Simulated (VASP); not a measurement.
# LuZn (Pm-3m) in VASP: single point with r2SCAN

Aim: the single point of LuZn with r2SCAN.

Program: VASP 6.6.1. These are calculated values, not measurements. Logs are shortened: lines on timing, memory, paths and dates and some standing lists are left out, and cuts for length are marked.

## (1) The cell of the first run

Symmetry: Pm-3m, No. 221, cubic system. Conventional cell: a = 3.531 Å, b = 3.531 Å, c = 3.531 Å, α = 90.00°, β = 90.00°, γ = 90.00°. Lu (site symmetry m-3m) has 8 Zn at 3.06 Å and 6 Lu at 3.53 Å within 4.0 Å. Zn (site symmetry m-3m) has 8 Lu at 3.06 Å and 6 Zn at 3.53 Å within 4.0 Å.

## (2) Single point, r2SCAN

File POSCAR:

```
LuZn
1.0
    3.5310210000      0.0000000000      0.0000000000
    0.0000000000      3.5310210000      0.0000000000
    0.0000000000      0.0000000000      3.5310210000
Lu Zn
1 1
Direct
    0.0000000000      0.0000000000      0.0000000000
    0.5000000000      0.5000000000      0.5000000000
```

File INCAR.step1:

```
SYSTEM = LuZn
PREC = Accurate ; ENCUT = 520
ISMEAR = -1 ; SIGMA = 0.0128
LREAL = .FALSE. ; LASPH = .TRUE.
NELM = 80 ; NBANDS = 26
GGA = PE ; ALGO = Normal
EDIFF = 1E-4 ; LWAVE = .TRUE.
LCHARG = .FALSE.
```

File INCAR.step2:

```
SYSTEM = LuZn
PREC = Accurate ; ENCUT = 520
EDIFF = 1E-7 ; ISMEAR = -1
SIGMA = 0.0128 ; LREAL = .FALSE.
LASPH = .TRUE. ; NELM = 80
ALGO = Normal ; ISIF = 2
LWAVE = .FALSE. ; LCHARG = .FALSE.
METAGGA = R2SCAN ; LMIXTAU = .TRUE.
NBANDS = 26 ; ISTART = 1
```

File KPOINTS:

```
Automatic mesh
0
G
  5 5 5
  0 0 0
```

Potentials or basis: VASP PAW PBE potentials, release 64 (Lu, Zn).

Launch:

```
$ cat potpaw_PBE.64/Lu/POTCAR potpaw_PBE.64/Zn/POTCAR > POTCAR
$ cp INCAR.step1 INCAR
$ mpirun -np 1 vasp_std > vasp.out
$ cp INCAR.step2 INCAR
$ mpirun -np 1 vasp_std > vasp.out
```

OUTCAR:

```text
SYSTEM = LuZn
   PREC = Accurate
   ENCUT = 520
   EDIFF = 1E-7
   ISMEAR = -1
   LREAL = .FALSE.
   LASPH = .TRUE.
   NELM = 80
   ISIF = 2
   METAGGA = R2SCAN
   ISTART = 1

 ion  position               nearest neighbor table
   1  0.000  0.000  0.000-   2 3.06   2 3.06   2 3.06   2 3.06   2 3.06   2 3.06   2 3.06   2 3.06

   2  0.500  0.500  0.500-   1 3.06   1 3.06   1 3.06   1 3.06   1 3.06   1 3.06   1 3.06   1 3.06

  LATTYP: Found a simple cubic cell.
 ALAT       =     3.5310210000

  Lattice vectors:

 A1 = (   3.5310210000,   0.0000000000,   0.0000000000)
 A2 = (   0.0000000000,   3.5310210000,   0.0000000000)
 A3 = (   0.0000000000,   0.0000000000,   3.5310210000)

Analysis of symmetry for initial positions (statically):
=====================================================================
 Subroutine PRICEL returns:
 Original cell was already a primitive cell.

 Routine SETGRP: Setting up the symmetry group for a
 simple cubic supercell.

 Subroutine GETGRP returns: Found 48 space group operations
 (whereof 48 operations were pure point group operations)
 out of a pool of 48 trial point group operations.

The static configuration has the point symmetry O_h .

Analysis of symmetry for dynamics (positions and initial velocities):
=====================================================================
 Subroutine PRICEL returns:
 Original cell was already a primitive cell.

 Routine SETGRP: Setting up the symmetry group for a
 simple cubic supercell.

 Subroutine GETGRP returns: Found 48 space group operations
 (whereof 48 operations were pure point group operations)
 out of a pool of 48 trial point group operations.

The dynamic configuration has the point symmetry O_h .

 Subroutine INISYM returns: Found 48 space group operations
 (whereof 48 operations are pure point group operations),
 and found     1 'primitive' translations

----------------------------------------------------------------------------------------

                                     Primitive cell

  volume of cell :      44.0252

  direct lattice vectors                    reciprocal lattice vectors
     3.531021000  0.000000000  0.000000000     0.283204206  0.000000000  0.000000000
     0.000000000  3.531021000  0.000000000     0.000000000  0.283204206  0.000000000
     0.000000000  0.000000000  3.531021000     0.000000000  0.000000000  0.283204206

  length of vectors
     3.531021000  3.531021000  3.531021000     0.283204206  0.283204206  0.283204206

  position of ions in fractional coordinates (direct lattice)
     0.000000000  0.000000000  0.000000000
     0.500000000  0.500000000  0.500000000

  ion indices of the primitive-cell ions
   primitive index   ion index
                 1           1
                 2           2

----------------------------------------------------------------------------------------

 KPOINTS: Automatic mesh

Automatic generation of k-mesh.
 Grid dimensions read from file:
 generate k-points for:    5    5    5

 Generating k-lattice:

  Cartesian coordinates                     Fractional coordinates (reciprocal lattice)
     0.056640841  0.000000000  0.000000000     0.200000000  0.000000000  0.000000000
     0.000000000  0.056640841  0.000000000     0.000000000  0.200000000  0.000000000
     0.000000000  0.000000000  0.056640841     0.000000000  0.000000000  0.200000000

  Length of vectors
     0.056640841  0.056640841  0.056640841

  Shift w.r.t. Gamma in fractional coordinates (k-lattice)
     0.000000000  0.000000000  0.000000000

 Subroutine IBZKPT returns following result:
 ===========================================

 Found     10 irreducible k-points:

 Following reciprocal coordinates:
            Coordinates               Weight
  0.000000  0.000000  0.000000      1.000000
  0.200000  0.000000  0.000000      6.000000
  0.400000  0.000000  0.000000      6.000000
  0.200000  0.200000  0.000000     12.000000
  0.400000  0.200000  0.000000     24.000000
  0.400000  0.400000  0.000000     12.000000
  0.200000  0.200000  0.200000      8.000000
  0.400000  0.200000  0.200000     24.000000
  0.400000  0.400000  0.200000     24.000000
  0.400000  0.400000  0.400000      8.000000
   k-points           NKPTS =     10   k-points in BZ     NKDIM =     10   number of bands    NBANDS=     26
   number of dos      NEDOS =    301   number of ions     NIONS =      2
   total plane-waves  NPLWV =  21952
   dimension x,y,z NGX =    28 NGY =   28 NGZ =   28
   dimension x,y,z NGXF=    56 NGYF=   56 NGZF=   56
   ions per type =               1   1
   NGX,Y,Z   is equivalent  to a cutoff of  13.18, 13.18, 13.18 a.u.
   NGXF,Y,Z  is equivalent  to a cutoff of  26.37, 26.37, 26.37 a.u.
 SYSTEM =  LuZn
   PREC   = accura    normal or accurate (medium, high low for compatibility)
   ISTART =      1    job   : 0-new  1-cont  2-samecut
   ICHARG =      0    charge: 1-file 2-atom 10-const
   ISPIN  =      1    spin polarized calculation?
   LNONCOLLINEAR =      F non collinear calculations
   LSORBIT =      F    spin-orbit coupling
   LASPH  =      T    aspherical Exc in radial PAW
   ENCUT  =  520.0 eV  38.22 Ry    6.18 a.u.   6.57  6.57  6.57*2*pi/ulx,y,z
   NELM   =     80;   NELMIN=  2; NELMDL=  0     # of ELM steps
   EDIFF  = 0.1E-06   stopping-criterion for ELM
   LREAL  =      F    real-space projection
   EDIFFG = 0.1E-05   stopping-criterion for IOM
   NSW    =      0    number of steps for IOM
   IBRION =     -1    ionic relax: 0-MD 1-quasi-New 2-CG
   NFREE  =      0    steps in history (QN), initial steepest desc. (CG)
   ISIF   =      2    stress and relaxation
   ISYM   =      2    0-nonsym 1-usesym 2-fastsym
   POTIM  = 0.5000    time-step for ionic-motion
   TEBEG  =    0.0;   TEEND  =   0.0 temperature during run
   PSTRESS=    0.0 pullay stress
   NELECT =      37.0000    total number of electrons
   NUPDOWN=      -1.0000    fix difference up-down
   EMIN   =  10.00;   EMAX   =-10.00  energy-range for DOS
   EFERMI =   0.00;   METHOD = LEGACY
   ISMEAR =    -1;   SIGMA  =   0.01  broadening in eV -4-tet -1-fermi 0-gaus
   EFERMI_NEDOS =   21; number of points for ismear=-14 and -15
   IALGO  =     38    algorithm
   IMIX   =      4    mixing-type and parameters
     AMIX     =   0.40;   BMIX     =  1.00
     AMIX_MAG =   1.60;   BMIX_MAG =  1.00
  volume/ion in A,a.u.               =      22.01       148.55
  Fermi-wavevector in a.u.,A,eV,Ry     =   1.544929  2.919492 32.474449  2.386805
  Thomas-Fermi vector in A             =   2.650380
   LORBIT       =      0    0 simple, 1 ext, 2 COOP (PROOUT), +10 PAW based schemes
   METAGGA = R2SCAN    functional components
   LHFCALC =     F    Hartree Fock is set to
   AEXX    =    0.0000 exact exchange contribution
   IVDW    =     0    specifies the selected vdW correction
   LEPSILON=     F    determine dielectric tensor
   LRPA    =     F    only Hartree local field effects (RPA)
 non-spin polarized calculation
  energy-cutoff  :      520.00
  volume of cell :       44.03
 maximum number of plane-waves:      1213
 NGX is ok and might be reduce to    28
   NGX = 13   NGY = 13   NGZ = 13

 number of electron      37.0000034 magnetization

 Free energy of the ion-electron system (eV)
  ---------------------------------------------------
  ext. energy  EPLUGINS =         0.00000000
  ---------------------------------------------------
  free energy    TOTEN  =       -47.66828818 eV

  energy without entropy =      -47.66781999  energy(sigma->0) =      -47.66805408

 E-fermi :   2.4712     XC(G=0): -12.0266

 val. band max:        2.4273639570   @ k =   0.2000   0.2000   0.2000
 cond. band min:       2.5805587064   @ k =   0.4000   0.2000   0.2000
 fundamental gap:      0.1531947494
 Fermi energy:         2.4711974070

 k-point     1 :       0.0000    0.0000    0.0000
  band No.  band energies     occupation
      1     -55.7958      2.00000
      2     -25.6950      2.00000
      3     -25.6950      2.00000
      4     -25.6950      2.00000
      5      -5.7254      2.00000
      6      -5.0624      2.00000
[... 18 lines left out ...]
     25       7.6036      0.00000
     26      11.3429      0.00000

 k-point     2 :       0.2000    0.0000    0.0000
  band No.  band energies     occupation
      1     -55.7930      2.00000
      2     -25.7747      2.00000
      3     -25.6882      2.00000
      4     -25.6882      2.00000
      5      -5.1349      2.00000
      6      -5.0417      2.00000
[... 18 lines left out ...]
     25       9.8150      0.00000
     26      12.8952      0.00000

 k-point     3 :       0.4000    0.0000    0.0000
  band No.  band energies     occupation
      1     -55.7887      2.00000
      2     -25.9008      2.00000
      3     -25.6773      2.00000
      4     -25.6773      2.00000
      5      -5.0084      2.00000
      6      -4.9179      2.00000
[... 18 lines left out ...]
     25      12.4183      0.00000
     26      12.4183      0.00000

 k-point     4 :       0.2000    0.2000    0.0000
  band No.  band energies     occupation
      1     -55.7904      2.00000
      2     -25.7698      2.00000
      3     -25.7630      2.00000
      4     -25.6814      2.00000
      5      -5.0229      2.00000
      6      -4.9420      2.00000
[... 18 lines left out ...]
     25      11.1430      0.00000
     26      13.1220      0.00000

 k-point     5 :       0.4000    0.2000    0.0000
  band No.  band energies     occupation
      1     -55.7860      2.00000
      2     -25.8901      2.00000
      3     -25.7528      2.00000
      4     -25.6704      2.00000
      5      -4.9909      2.00000
      6      -4.9647      2.00000
[... 18 lines left out ...]
     25      11.8073      0.00000
     26      12.6148      0.00000

 k-point     6 :       0.4000    0.4000    0.0000
  band No.  band energies     occupation
      1     -55.7817      2.00000
      2     -25.8739      2.00000
      3     -25.8714      2.00000
      4     -25.6591      2.00000
      5      -5.0697      2.00000
      6      -4.9936      2.00000
[... 18 lines left out ...]
     25      10.3847      0.00000
     26      11.1717      0.00000

 k-point     7 :       0.2000    0.2000    0.2000
  band No.  band energies     occupation
      1     -55.7877      2.00000
      2     -25.7640      2.00000
      3     -25.7554      2.00000
      4     -25.7554      2.00000
      5      -4.9327      2.00000
      6      -4.9327      2.00000
[... 18 lines left out ...]
     25       9.8041      0.00000
     26      13.6952      0.00000

 k-point     8 :       0.4000    0.2000    0.2000
  band No.  band energies     occupation
      1     -55.7834      2.00000
      2     -25.8800      2.00000
      3     -25.7471      2.00000
      4     -25.7431      2.00000
      5      -4.9816      2.00000
      6      -4.9179      2.00000
[... 18 lines left out ...]
     25      11.7790      0.00000
     26      11.8804      0.00000

 k-point     9 :       0.4000    0.4000    0.2000
  band No.  band energies     occupation
      1     -55.7791      2.00000
      2     -25.8647      2.00000
      3     -25.8625      2.00000
      4     -25.7324      2.00000
      5      -5.0306      2.00000
      6      -4.9292      2.00000
[... 18 lines left out ...]
     25      10.2144      0.00000
     26      12.6100      0.00000

 k-point    10 :       0.4000    0.4000    0.4000
  band No.  band energies     occupation
      1     -55.7749      2.00000
      2     -25.8503      2.00000
      3     -25.8481      2.00000
      4     -25.8481      2.00000
      5      -4.9856      2.00000
      6      -4.9541      2.00000
[... 18 lines left out ...]
     25      10.1943      0.00000
     26      11.9091      0.00000

------------------------ aborting loop because EDIFF is reached ----------------------------------------

  FORCE on cell =-STRESS in cart. coord.  units (eV):
  Direction    XX          YY          ZZ          XY          YZ          ZX
  --------------------------------------------------------------------------------------
  -------------------------------------------------------------------------------------
  Total       -0.9137994     -0.9137994     -0.9137994     -0.0000000      0.0000000     -0.0000000
  in kB      -33.2552761    -33.2552761    -33.2552761     -0.0000000      0.0000000     -0.0000000
  external PRESSURE =     -33.2552761 kB  Pullay stress =       0.0000000 kB

 VOLUME and BASIS-vectors are now :
 -----------------------------------------------------------------------------
  energy-cutoff  :      520.00
  volume of cell :       44.03
      direct lattice vectors                 reciprocal lattice vectors
     3.531021000  0.000000000  0.000000000     0.283204206  0.000000000  0.000000000
     0.000000000  3.531021000  0.000000000     0.000000000  0.283204206  0.000000000
     0.000000000  0.000000000  3.531021000     0.000000000  0.000000000  0.283204206

 POSITION                                       TOTAL-FORCE (eV/Angst)
 -----------------------------------------------------------------------------------
      0.00000      0.00000      0.00000         0.000000      0.000000      0.000000
      1.76551      1.76551      1.76551         0.000000      0.000000      0.000000
 -----------------------------------------------------------------------------------
    total drift:                                0.000000      0.000000      0.000000

  FREE ENERGIE OF THE ION-ELECTRON SYSTEM (eV)
  ---------------------------------------------------
  free  energy   TOTEN  =       -47.6682881808 eV

  energy  without entropy=      -47.6678199850  energy(sigma->0) =      -47.66805408
```

It took 1.8 min on 1 thread of AMD EPYC 7R13, shared host; peak memory 0.15 GiB.

What came out:

* Free energy: -47.6683 eV
* Pressure: -3.3 GPa
* Band gap on the k mesh: zero (an odd number of electrons rules out a gap without spin polarisation)

Levels at points of the mesh, in eV from the Fermi level:
| k point | band 16 | band 17 | band 18 | band 19 | band 20 | band 21 |
| --- | --- | --- | --- | --- | --- | --- |
| (0.00, 0.00, 0.00) | -5.45 | -5.44 | 0.20 | 0.20 | 4.87 | 4.87 |

Caveat: the cell stands under tension; the PAW data sets were made with another functional, which shifts forces and pressure a little; spin-orbit coupling is left out, which moves the levels of the heavy elements.
